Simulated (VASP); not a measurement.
**Sn7Ir8 (a cell with a defect): single point with PBE**

Sn7Ir8 (a cell with a defect):

```
Sn Ir
1.0
     7.96674    0.00000    0.00000
    -3.98337    6.89940    0.00000
     0.00000    0.00000    5.56071
Sn Ir
7 8
Direct
  0.16721 0.33186 0.24966
  0.33141 0.16768 0.75081
  0.15834 0.82930 0.21130
  0.33500 0.66803 0.78902
  0.67002 0.34094 0.28842
  0.83126 0.16437 0.71067
  0.66739 0.83164 0.25077
  0.98759 0.99837 0.98369
  0.99934 0.98021 0.50777
  0.97903 0.48547 0.98811
  0.01391 0.52028 0.51164
  0.51880 0.02112 0.00222
  0.47781 0.98082 0.49797
  0.51956 0.50047 0.99209
  0.50015 0.51073 0.51619
```

- Program: VASP 6.6.1
- Task: single point
- Functional: PBE
- Potentials or basis: VASP PAW PBE potentials, release 64 (Sn_d, Ir)
- Cutoff: 520 eV
- k mesh: 2 × 2 × 3
- Occupations: fermi-dirac, width 0.05 eV
- Spin: no spin polarisation
- Dipole correction: no
- Further INCAR settings: LREAL = Auto; ALGO = Fast; EDIFF = 1e-06; NBANDS = 98

```yaml
Pressure: 0.7 GPa
Largest_force: 0.017 eV/Å
Band_gap_on_the_k_mesh: none (metal or under the smearing width)
```

Forces on the atoms (eV/Å):
```
Sn   0.009 -0.009 -0.001
Sn  -0.008  0.007  0.003
Sn   0.007  0.010 -0.010
Sn  -0.011 -0.005 -0.007
Sn  -0.003 -0.009  0.014
Sn  -0.001  0.007 -0.002
Sn   0.003 -0.004  0.005
Ir   0.007  0.002  0.007
Ir  -0.007 -0.008 -0.005
Ir   0.002  0.007  0.003
Ir  -0.007 -0.004 -0.003
Ir  -0.002 -0.006  0.004
Ir   0.006  0.007 -0.005
Ir   0.001  0.011  0.004
Ir   0.003 -0.006 -0.008
```

Stress tensor (GPa, compression positive):
```
 0.14 -0.42  0.05
-0.42 -0.30  0.09
 0.05  0.09  2.41
```

Levels at points of the mesh, in eV from the Fermi level:
| k point | band 82 | band 83 | band 84 | band 85 | band 86 | band 87 |
| --- | --- | --- | --- | --- | --- | --- |
| (0.00, 0.00, 0.00) | -0.43 | -0.32 | -0.12 | -0.12 | -0.03 | 0.01 |
| (0.50, 0.00, 0.00) | -0.19 | -0.15 | -0.10 | 0.03 | 0.10 | 0.43 |
| (0.00, 0.50, 0.00) | -0.18 | -0.14 | -0.10 | 0.03 | 0.11 | 0.43 |
| (0.50, 0.50, 0.00) | -0.25 | -0.10 | -0.04 | -0.01 | 0.14 | 0.37 |

Wall time 5.6 min on 1 thread of AMD EPYC 9R45 96-Core Processor (Zen 5), with other jobs on the host, peak memory 0.44 GiB.

Caveat: the k mesh is coarse (spacing up to 0.46 Å⁻¹), so the values aren't converged. The run has no spin-orbit coupling, so splittings on Ir are missing.
